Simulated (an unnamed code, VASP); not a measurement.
# Two plane-wave programs on Ti3Nb

```
Ti Nb
1.0
     4.02961    0.00000    0.00000
     0.00000    4.02961    0.00000
     0.00000    0.00000    4.02961
Ti Nb
3 1
Cartesian
  0.0000 2.0148 2.0148
  2.0148 0.0000 2.0148
  2.0148 2.0148 0.0000
  0.0000 0.0000 0.0000
```

The cell comes from a database or a generator and needn't be the stable form of this composition.

Alike in both runs: functional LDA; k mesh 6 × 6 × 6; occupations gaussian, width 0.1 eV; no spin polarisation.

The unnamed code relaxed the structure, and its values are those at the end. VASP's run is a single point on that final structure, the one shown.

|  | VASP | unnamed code |
| --- | --- | --- |
| version | VASP 6.6.1 | unnamed code |
| potentials or method | VASP PAW LDA potentials, release 64 (Ti_sv, Nb_sv) | scalar-relativistic, plane waves, PAW |
| plane-wave cutoff (eV) | 520 | 420 |
| valence electrons in the cell | 49 | 49 |

|  | VASP | unnamed code | unnamed code less VASP |
| --- | --- | --- | --- |
| gap on the k mesh at the Fermi level (eV) | none | none | - |
| pressure (GPa) | 0.0 | 0.1 | +0.11 |

A gap of «none» marks a metal or a gap that the smearing closes.
